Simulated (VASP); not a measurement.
# SmSi2Pt2 (P4/nmm) in VASP: single point with BLYP+D3(BJ)

Aim: the single point of SmSi2Pt2 with BLYP+D3(BJ).

Everything below comes from runs of VASP 6.6.1. Logs are shortened: lines on timing, memory, paths and dates and some standing lists are left out, and cuts for length are marked.

### Step 1. The cell of the first run

The structure is tetragonal, space group P4/nmm (No. 129). The conventional cell has a = 4.227 Å, b = 4.227 Å, c = 9.782 Å, α = 90.00°, β = 90.00°, γ = 90.00°. Within 4.2 Å of Sm (site symmetry 4mm) lie 9 Si at 3.20 to 3.79 Å and 9 Pt at 3.22 to 3.60 Å. Within 3.2 Å of Si (site symmetry 4mm) lie 5 Pt at 2.39 to 2.48 Å. Si (site symmetry -4m2) has 4 Pt at 2.43 Å and 4 Si at 2.99 Å and 4 Sm at 3.20 Å within 3.2 Å. Pt (site symmetry 4mm) has 5 Si at 2.39 to 2.43 Å within 3.2 Å. Pt (site symmetry -4m2) has 4 Si at 2.48 Å and 4 Pt at 2.99 Å and 4 Sm at 3.27 Å within 3.3 Å.

### Step 2. Single point, BLYP+D3(BJ), collinear spin, antiferromagnetic start

The input, INCAR:

```
PREC = Accurate ; ENCUT = 520
EDIFF = 1E-7 ; ISMEAR = 0
SIGMA = 0.1 ; LREAL = False
LASPH = True ; NELM = 150
ALGO = Normal ; ISIF = 2
LWAVE = False ; LCHARG = False
ISPIN = 2 ; MAGMOM = 5 -5 0 0 0 0 0 0 0 0
LORBIT = 11 ; LMAXMIX = 6
GGA = B5 ; ALDAX = 1.0
AGGAX = 1.0 ; AGGAC = 1.0
ALDAC = 0.0 ; IVDW = 12
VDW_S6 = 1.0 ; VDW_S8 = 2.6996
VDW_A1 = 0.4298 ; VDW_A2 = 4.2359
NBANDS = 59 ; KPAR = 4
```

The input, KPOINTS:

```
Automatic mesh
0
Gamma
  8 8 4
```

The input, POSCAR:

```
SmSi2Pt2
1.0
    4.2267665197      0.0000000000      0.0000000000
    0.0000000000      4.2267665197      0.0000000000
    0.0000000000      0.0000000000      9.7815403558
Sm Si Pt
2 4 4
Direct
    0.0000000000      0.5000000000      0.7450003710
    0.5000000000      0.0000000000      0.2549997019
    0.0000000000      0.5000000000      0.1321658681
    0.5000000000      0.5000000000      0.5000002729
    0.5000000000      0.0000000000      0.8678338790
    0.0000000000      0.0000000000      0.5000002729
    0.5000000000      0.0000000000      0.6234010477
    0.0000000000      0.0000000000     -0.0000002521
    0.5000000000      0.5000000000     -0.0000002521
    0.0000000000      0.5000000000      0.3765990907
```

Potentials or basis: VASP PAW PBE potentials, release 64 (Sm, Si, Pt).

Started as:

```console
$ cat potpaw_PBE.64/Sm/POTCAR potpaw_PBE.64/Si/POTCAR potpaw_PBE.64/Pt/POTCAR > POTCAR
$ mpirun -np 4 vasp_std > vasp.out
```

OUTCAR:

```text
PREC = Accurate
   ENCUT = 520
   EDIFF = 1E-7
   ISMEAR = 0
   LREAL = False
   LASPH = True
   NELM = 150
   ISIF = 2
   ISPIN = 2
   LORBIT = 11
   GGA = B5
   IVDW = 12
 IVDW          = 12

 ion  position               nearest neighbor table
   1  0.000  0.500  0.745-   4 3.20   6 3.20   6 3.20   4 3.20   7 3.22   7 3.22   7 3.22   7 3.22
                             5 3.22   5 3.22   5 3.22   5 3.22   8 3.27   9 3.27   9 3.27   8 3.27
   2  0.500  0.000  0.255-   4 3.20   6 3.20   4 3.20   6 3.20  10 3.22  10 3.22  10 3.22  10 3.22
                             3 3.22   3 3.22   3 3.22   3 3.22   8 3.27   9 3.27   8 3.27   9 3.27
   3  0.000  0.500  0.132-  10 2.39   9 2.48   8 2.48   8 2.48   9 2.48   2 3.22   2 3.22   2 3.22
                             2 3.22
   4  0.500  0.500  0.500-   7 2.43   7 2.43  10 2.43  10 2.43   6 2.99   6 2.99   6 2.99   6 2.99
                             1 3.20   1 3.20   2 3.20   2 3.20
   5  0.500  0.000  0.868-   7 2.39   8 2.48   9 2.48   9 2.48   8 2.48   1 3.22   1 3.22   1 3.22
                             1 3.22
   6  0.000  0.000  0.500-   7 2.43   7 2.43  10 2.43  10 2.43   4 2.99   4 2.99   4 2.99   4 2.99
                             1 3.20   1 3.20   2 3.20   2 3.20
   7  0.500  0.000  0.623-   5 2.39   4 2.43   6 2.43   4 2.43   6 2.43   1 3.22   1 3.22   1 3.22
                             1 3.22
   8  0.000  0.000  1.000-   5 2.48   5 2.48   3 2.48   3 2.48   9 2.99   9 2.99   9 2.99   9 2.99
                             1 3.27   1 3.27   2 3.27   2 3.27
   9  0.500  0.500  1.000-   5 2.48   5 2.48   3 2.48   3 2.48   8 2.99   8 2.99   8 2.99   8 2.99
                             1 3.27   1 3.27   2 3.27   2 3.27
  10  0.000  0.500  0.377-   3 2.39   4 2.43   6 2.43   6 2.43   4 2.43   2 3.22   2 3.22   2 3.22
                             2 3.22

  LATTYP: Found a simple tetragonal cell.
 ALAT       =     4.2267665197
 C/A-ratio  =     2.3141898920

  Lattice vectors:

 A1 = (   4.2267665197,   0.0000000000,   0.0000000000)
 A2 = (   0.0000000000,   4.2267665197,   0.0000000000)
 A3 = (   0.0000000000,   0.0000000000,   9.7815403558)

Analysis of symmetry for initial positions (statically):
=====================================================================
 Subroutine PRICEL returns:
 Original cell was already a primitive cell.

 Routine SETGRP: Setting up the symmetry group for a
 simple tetragonal supercell.

 Subroutine GETGRP returns: Found 16 space group operations
 (whereof  8 operations were pure point group operations)
 out of a pool of 16 trial point group operations.

The static configuration has the point symmetry D_2d.
 The point group associated with its full space group is D_4h.

Analysis of symmetry for dynamics (positions and initial velocities):
=====================================================================
 Subroutine PRICEL returns:
 Original cell was already a primitive cell.

 Routine SETGRP: Setting up the symmetry group for a
 simple tetragonal supercell.

 Subroutine GETGRP returns: Found 16 space group operations
 (whereof  8 operations were pure point group operations)
 out of a pool of 16 trial point group operations.

The dynamic configuration has the point symmetry D_2d.
 The point group associated with its full space group is D_4h.

Analysis of structural, dynamic, and magnetic symmetry:
=====================================================================
 Subroutine PRICEL returns:
 Original cell was already a primitive cell.

 Routine SETGRP: Setting up the symmetry group for a
 simple tetragonal supercell.

 Subroutine GETGRP returns: Found 16 space group operations
 (whereof  8 operations were pure point group operations)
 out of a pool of 16 trial point group operations.

The overall configuration has the point symmetry D_2d.
 The point group associated with its full space group is D_4h.

 Subroutine INISYM returns: Found 16 space group operations
 (whereof  8 operations are pure point group operations),
 and found     1 'primitive' translations

----------------------------------------------------------------------------------------

                                     Primitive cell

  volume of cell :     174.7526

  direct lattice vectors                    reciprocal lattice vectors
     4.226766520  0.000000000  0.000000000     0.236587471  0.000000000  0.000000000
     0.000000000  4.226766520  0.000000000     0.000000000  0.236587471  0.000000000
     0.000000000  0.000000000  9.781540356     0.000000000  0.000000000  0.102233387

  length of vectors
     4.226766520  4.226766520  9.781540356     0.236587471  0.236587471  0.102233387

  position of ions in fractional coordinates (direct lattice)
     0.000000000  0.500000000  0.745000371
     0.500000000  0.000000000  0.254999702
     0.000000000  0.500000000  0.132165868
     0.500000000  0.500000000  0.500000273
     0.500000000  0.000000000  0.867833879
     0.000000000  0.000000000  0.500000273
     0.500000000  0.000000000  0.623401048
     0.000000000  0.000000000  0.999999748
     0.500000000  0.500000000  0.999999748
     0.000000000  0.500000000  0.376599091

  ion indices of the primitive-cell ions
   primitive index   ion index
[... 64 lines left out ...]
   k-points           NKPTS =     45   k-points in BZ     NKDIM =     45   number of bands    NBANDS=     59
   number of dos      NEDOS =    301   number of ions     NIONS =     10
   total plane-waves  NPLWV =  81920
   dimension x,y,z NGX =    32 NGY =   32 NGZ =   80
   dimension x,y,z NGXF=    64 NGYF=   64 NGZF=  160
   ions per type =               2   4   4
   NGX,Y,Z   is equivalent  to a cutoff of  12.59, 12.59, 13.60 a.u.
   NGXF,Y,Z  is equivalent  to a cutoff of  25.17, 25.17, 27.19 a.u.
 SYSTEM =  unknown system
   PREC   = accura    normal or accurate (medium, high low for compatibility)
   ISTART =      0    job   : 0-new  1-cont  2-samecut
   ICHARG =      2    charge: 1-file 2-atom 10-const
   ISPIN  =      2    spin polarized calculation?
   LNONCOLLINEAR =      F non collinear calculations
   LSORBIT =      F    spin-orbit coupling
   LASPH  =      T    aspherical Exc in radial PAW
   ENCUT  =  520.0 eV  38.22 Ry    6.18 a.u.   7.86  7.86 18.19*2*pi/ulx,y,z
   NELM   =    150;   NELMIN=  2; NELMDL= -5     # of ELM steps
   EDIFF  = 0.1E-06   stopping-criterion for ELM
   LREAL  =      F    real-space projection
   EDIFFG = 0.1E-05   stopping-criterion for IOM
   NSW    =      0    number of steps for IOM
   IBRION =     -1    ionic relax: 0-MD 1-quasi-New 2-CG
   NFREE  =      0    steps in history (QN), initial steepest desc. (CG)
   ISIF   =      2    stress and relaxation
   ISYM   =      2    0-nonsym 1-usesym 2-fastsym
   POTIM  = 0.5000    time-step for ionic-motion
   TEBEG  =    0.0;   TEEND  =   0.0 temperature during run
   PSTRESS=    0.0 pullay stress
   NELECT =      88.0000    total number of electrons
   NUPDOWN=      -1.0000    fix difference up-down
   EMIN   =  10.00;   EMAX   =-10.00  energy-range for DOS
   EFERMI =   0.00;   METHOD = LEGACY
   ISMEAR =     0;   SIGMA  =   0.10  broadening in eV -4-tet -1-fermi 0-gaus
   EFERMI_NEDOS =   21; number of points for ismear=-14 and -15
   IALGO  =     38    algorithm
   IMIX   =      4    mixing-type and parameters
     AMIX     =   0.40;   BMIX     =  1.00
     AMIX_MAG =   1.60;   BMIX_MAG =  1.00
  volume/ion in A,a.u.               =      17.48       117.93
  Fermi-wavevector in a.u.,A,eV,Ry     =   1.302450  2.461274 23.080604  1.696377
  Thomas-Fermi vector in A             =   2.433517
   LORBIT       =     11    0 simple, 1 ext, 2 COOP (PROOUT), +10 PAW based schemes
   GGA     = B5    functional components
   LHFCALC =     F    Hartree Fock is set to
   AEXX    =    0.0000 exact exchange contribution
   IVDW    =    12    specifies the selected vdW correction
   LEPSILON=     F    determine dielectric tensor
   LRPA    =     F    only Hartree local field effects (RPA)
 spin polarized calculation
 Gauss-broadening in eV      SIGMA  =   0.10
  energy-cutoff  :      520.00
  volume of cell :      174.75
 maximum number of plane-waves:      4741
 NGX is ok and might be reduce to    32
   NGX = 15   NGY = 15   NGZ = 37

 number of electron      87.9999992 magnetization       0.0000000

 number of electron      87.9999992 magnetization      -0.0000000

 Free energy of the ion-electron system (eV)
  ---------------------------------------------------
  ext. energy  EPLUGINS =         0.00000000
  ---------------------------------------------------
  free energy    TOTEN  =       -64.38784695 eV

  energy without entropy =      -64.27184467  energy(sigma->0) =      -64.32984581

 E-fermi :   8.9797     XC(G=0): -11.0988

 val. band max:        8.9790807140   @ k =   0.1250   0.1250   0.5000
 cond. band min:       8.9799072705   @ k =   0.2500   0.2500   0.2500
 fundamental gap:      0.0008265565
 Fermi energy:         8.9796807371

 spin component 1

 k-point     1 :       0.0000    0.0000    0.0000
  band No.  band energies     occupation
      1     -30.6405      1.00000
      2     -28.2784      1.00000
      3     -10.5149      1.00000
      4     -10.2753      1.00000
      5     -10.2753      1.00000
      6      -8.8719      1.00000
[... 1405 lines left out ...]
     55      12.4681      0.00000
     56      12.5251      0.00000

 [... further k-points ...]

 spin component 2

 k-point     1 :       0.0000    0.0000    0.0000
  band No.  band energies     occupation
      1     -30.6402      1.00000
      2     -28.2787      1.00000
      3     -10.5146      1.00000
      4     -10.2750      1.00000
      5     -10.2750      1.00000
      6      -8.8723      1.00000
[... 1405 lines left out ...]
     55      12.4678      0.00000
     56      12.5249      0.00000

 [... further k-points ...]

 [bands above 56 left out]

------------------------ aborting loop because EDIFF is reached ----------------------------------------

 Edisp (eV)  -12.72188

 E8    (eV) :    -9.6273

  FORCE on cell =-STRESS in cart. coord.  units (eV):
  Direction    XX          YY          ZZ          XY          YZ          ZX
  --------------------------------------------------------------------------------------
  -------------------------------------------------------------------------------------
  Total       0.86966     0.86966     0.90801     0.00000     0.00000     0.00000
  in kB       7.97326     7.97326     8.32489     0.00000     0.00000     0.00000
  external pressure =        8.09 kB  Pullay stress =        0.00 kB

 VOLUME and BASIS-vectors are now :
 -----------------------------------------------------------------------------
  energy-cutoff  :      520.00
  volume of cell :      174.75
      direct lattice vectors                 reciprocal lattice vectors
     4.226766520  0.000000000  0.000000000     0.236587471  0.000000000  0.000000000
     0.000000000  4.226766520  0.000000000     0.000000000  0.236587471  0.000000000
     0.000000000  0.000000000  9.781540356     0.000000000  0.000000000  0.102233387

 POSITION                                       TOTAL-FORCE (eV/Angst)
 -----------------------------------------------------------------------------------
      0.00000      2.11338      7.28725        -0.000000      0.000000     -0.007609
      2.11338      0.00000      2.49429         0.000000      0.000000      0.007609
      0.00000      2.11338      1.29279         0.000000      0.000000      0.027255
      2.11338      2.11338      4.89077         0.000000     -0.000000      0.000000
      2.11338      0.00000      8.48875         0.000000     -0.000000     -0.027255
      0.00000      0.00000      4.89077         0.000000      0.000000      0.000000
      2.11338      0.00000      6.09782         0.000000      0.000000      0.021705
      0.00000      0.00000      9.78154         0.000000     -0.000000      0.000000
      2.11338      2.11338      9.78154         0.000000      0.000000      0.000000
      0.00000      2.11338      3.68372         0.000000     -0.000000     -0.021705
 -----------------------------------------------------------------------------------
    total drift:                                0.000000      0.000000      0.000741

  FREE ENERGIE OF THE ION-ELECTRON SYSTEM (eV)
  ---------------------------------------------------
  free  energy   TOTEN  =       -77.1097299971 eV

  energy  without entropy=      -76.9937277184  energy(sigma->0) =      -77.05172886

 total charge

# of ion       s       p       d       f       tot
--------------------------------------------------
    1        2.027   5.671   0.477   5.451  13.626
    2        2.027   5.671   0.477   5.451  13.626
    3        0.753   0.869   0.000   0.000   1.622
    4        0.749   0.877   0.000   0.000   1.626
    5        0.753   0.869   0.000   0.000   1.622
    6        0.749   0.877   0.000   0.000   1.626
    7        0.815   0.810   8.162   0.000   9.787
    8        0.725   0.624   8.189   0.000   9.538
    9        0.725   0.624   8.189   0.000   9.538
   10        0.815   0.810   8.162   0.000   9.787
--------------------------------------------------
tot         10.137  17.700  33.659  10.902  72.398

 magnetization (x)

# of ion       s       p       d       f       tot
--------------------------------------------------
    1       -0.017  -0.088   0.064   5.389   5.349
    2        0.017   0.088  -0.064  -5.389  -5.349
    3        0.002   0.006   0.000   0.000   0.008
    4        0.000   0.000   0.000   0.000   0.000
    5       -0.002  -0.006   0.000   0.000  -0.008
    6        0.000   0.000   0.000   0.000   0.000
    7       -0.003  -0.004  -0.003   0.000  -0.009
    8        0.000   0.000   0.000   0.000   0.000
    9        0.000   0.000   0.000   0.000   0.000
   10        0.003   0.004   0.003   0.000   0.009
--------------------------------------------------
tot          0.000   0.000   0.000   0.000   0.000
```

Run time: 36 min. Hardware: 4 MPI ranks of Intel Xeon Platinum 8488C (Sapphire Rapids), shared host; peak memory 0.87 GiB.

Results:

| Quantity | Value |
| --- | --- |
| Free energy | -77.1097 eV |
| Pressure | 0.8 GPa |
| Largest force | 0.027 eV/Å |
| Band gap on the k mesh | zero (filled and empty bands overlap) |
| Net moment | 0.00 μB per cell |
| Site moments | Sm +5.35, -5.35; Si +0.01, +0.00, -0.01; Pt -0.01, +0.00, +0.01 μB |
| Valence electrons inside the program's atomic spheres | Sm 13.63; Si 1.62, 1.63; Pt 9.79, 9.54 |
| Dispersion energy per atom | -1.272 eV |

Forces in eV/Å, atoms in the order of the input:
```
Sm   0.000  0.000 -0.008
Sm   0.000  0.000  0.008
Si   0.000  0.000  0.027
Si   0.000  0.000  0.000
Si   0.000  0.000 -0.027
Si   0.000  0.000  0.000
Pt   0.000  0.000  0.022
Pt   0.000  0.000  0.000
Pt   0.000  0.000  0.000
Pt   0.000  0.000 -0.022
```

Caveat: the magnetic or orbital state may not be the lowest; the PAW data sets were made with another functional, which shifts forces and pressure a little; spin-orbit coupling is left out, which moves the levels of the heavy elements; without U or exact exchange the f levels are misplaced, which can shift volumes; pairwise dispersion overbinds metals, which lowers pressure and volume.
